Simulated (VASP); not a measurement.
# ZnAu: two structures compared in the RPA: caesium chloride and rocksalt

ZnAu, Pm-3m (no. 221), 2 atoms in the cell. PBE, RPA total energies; PAW potentials Au_GW, Zn_GW (PBE set).

## Input

INCAR.step1:
```
SYSTEM = ZnAu
EDIFF = 1E-7
EDIFFG = -0.003
ENCUT = 540
GGA = PE
IBRION = 2
ISIF = 3
ISMEAR = 0
LASPH = .TRUE.
LCHARG = .FALSE.
LREAL = .FALSE.
LWAVE = .FALSE.
NSW = 40
PREC = Accurate
SIGMA = 0.05
```

INCAR.step3:
```
SYSTEM = ZnAu
ALGO = Normal
EDIFF = 1E-8
ENCUT = 400
GGA = PE
ISMEAR = 0
KPAR = 4
LASPH = .TRUE.
LCHARG = .FALSE.
LREAL = .FALSE.
LWAVE = .TRUE.
PREC = Accurate
SIGMA = 0.05
```

INCAR.step4:
```
SYSTEM = ZnAu
AEXX = 1.0
AGGAC = 0.0
ALDAC = 0.0
ALGO = Eigenval
EDIFF = 1E-8
ENCUT = 400
GGA = PE
HFRCUT = -1
ISMEAR = 0
KPAR = 4
LASPH = .TRUE.
LCHARG = .FALSE.
LHFCALC = .TRUE.
LREAL = .FALSE.
LWAVE = .FALSE.
NELM = 1
PREC = Accurate
PRECFOCK = Fast
SIGMA = 0.05
```

INCAR.step5:
```
SYSTEM = ZnAu
ALGO = ACFDT
EDIFF = 1E-8
ENCUT = 400
ESF_SPLINES = .TRUE.
GGA = PE
ISMEAR = 0
LASPH = .TRUE.
LCHARG = .FALSE.
LREAL = .FALSE.
LWAVE = .FALSE.
NOMEGA = 12
PREC = Accurate
PRECFOCK = Fast
SIGMA = 0.05
```

KPOINTS.step1:
```
k-points
0
Gamma
  10 10 10
```

KPOINTS.step2:
```
k-points
0
Gamma
  11 11 11
```

KPOINTS.step3:
```
k-points
0
Gamma
  7 7 7
```

KPOINTS.step5:
```
k-points
0
Gamma
  4 4 4
```

POSCAR.step1:
```
ZnAu
1.0
    3.1470000000      0.0000000000      0.0000000000
    0.0000000000      3.1470000000      0.0000000000
    0.0000000000      0.0000000000      3.1470000000
Au Zn
1 1
Direct
    0.0000000000      0.0000000000      0.0000000000
    0.5000000000      0.5000000000      0.5000000000
```

POSCAR.step2:
```
ZnAu
1.0
    0.0000000000      2.5286154052      2.5286154052
    2.5286154052      0.0000000000      2.5286154052
    2.5286154052      2.5286154052      0.0000000000
Au Zn
1 1
Direct
    0.0000000000      0.0000000000      0.0000000000
    0.5000000000      0.5000000000      0.5000000000
```

Commands (each step's output is kept before the next begins):
```
cat potpaw_PBE.64/Au_GW/POTCAR potpaw_PBE.64/Zn_GW/POTCAR > POTCAR
cp INCAR.step1 INCAR
cp KPOINTS.step1 KPOINTS
cp POSCAR.step1 POSCAR
mpirun -np 4 vasp_std > vasp.out
cp CONTCAR CONTCAR.first
rm WAVECAR CHG
cp KPOINTS.step2 KPOINTS
cp POSCAR.step2 POSCAR
mpirun -np 4 vasp_std > vasp.out
cp CONTCAR CONTCAR.second
rm WAVECAR CHG
cp CONTCAR.first POSCAR
cp INCAR.step3 INCAR
cp KPOINTS.step3 KPOINTS
mpirun -np 4 vasp_std > vasp.out
cp CONTCAR.first POSCAR
cp INCAR.step4 INCAR
mpirun -np 4 vasp_std > vasp.out
rm WAVECAR CHG
cp CONTCAR.first POSCAR
cp INCAR.step5 INCAR
cp KPOINTS.step5 KPOINTS
mpirun -np 4 vasp_std > vasp.out
rm WAVECAR CHG
cp CONTCAR.second POSCAR
cp INCAR.step3 INCAR
cp KPOINTS.step3 KPOINTS
mpirun -np 4 vasp_std > vasp.out
cp CONTCAR.second POSCAR
cp INCAR.step4 INCAR
mpirun -np 4 vasp_std > vasp.out
rm WAVECAR CHG
cp CONTCAR.second POSCAR
cp INCAR.step5 INCAR
cp KPOINTS.step5 KPOINTS
mpirun -np 4 vasp_std > vasp.out
```

## Result

- RPA energy difference (meV/atom): 173.8

Energy of rocksalt less caesium chloride, each relaxed in PBE:

| Method | meV/atom |
|---|---|
| PBE | 154.3 |
| Exact exchange, no correlation | 280.7 |
| RPA | 173.8 |

VASP 6.6.1 took 1062 s on 4 cores (Intel Xeon Platinum 8259CL @ 2.50GHz (Skylake/Cascade Lake)), a shared host.
